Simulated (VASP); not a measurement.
Wanted: the native input for a VASP 6.6.1 run.

```
Task                   : single point
Functional             : PBE
Potentials or basis    : VASP PAW PBE potentials, release 64 (Sr_sv, Bi_d)
Cutoff                 : 520 eV
k mesh                 : 12 × 12 × 12
Occupations            : gaussian, width 0.1 eV
Spin                   : no spin polarisation
Dipole correction      : no
Further INCAR settings : ALGO = Fast; EDIFF = 1e-06; NBANDS = 20
```

The structure of SrBi lies in POSCAR:

```
SrBi
1.0
   -3.2147789068      3.2147789068      1.8478684940
    3.2147789068     -3.2147789068      1.8478684940
    3.2147789068      3.2147789068     -1.8478684940
Sr Bi
1 1
Direct
    0.0000000000      0.0000000000      0.0000000000
    0.2500000000      0.7500000000      0.5000000000
```

The cell comes from a database or a generator and needn't be the stable form of this composition.

The cell isn't the ideal one: Sn -> Sr on all its sites, cell and atoms relaxed.

One way to write it, as run:

INCAR

```
  PREC = Accurate
  ENCUT = 520
  EDIFF = 1E-6
  ISMEAR = 0
  SIGMA = 0.1
  LREAL = False
  LASPH = True
  NELM = 100
  ALGO = Fast
  ISIF = 2
  LWAVE = False
  LCHARG = False
  GGA = PE
  NBANDS = 20
```

KPOINTS

```
regular mesh
0
Gamma
  12 12 12
```

Potentials or basis: VASP PAW PBE potentials, release 64 (Sr_sv, Bi_d).

Run with:

```bash
$ cat potpaw_PBE.64/Sr_sv/POTCAR potpaw_PBE.64/Bi_d/POTCAR > POTCAR
$ mpirun -np 1 vasp_std > vasp.out
```

Results of the run:

```json
{
 "Pressure": "0.0 GPa",
 "Band gap on the k mesh": "none (metal or under the smearing width)"
}
```

Caveat: spin-orbit coupling is left out, which moves the levels of the heavy elements.

Wall time 4.8 min on 1 thread of AMD EPYC 7R13 Processor (Zen 3), on a shared host, peak memory 0.37 GiB.
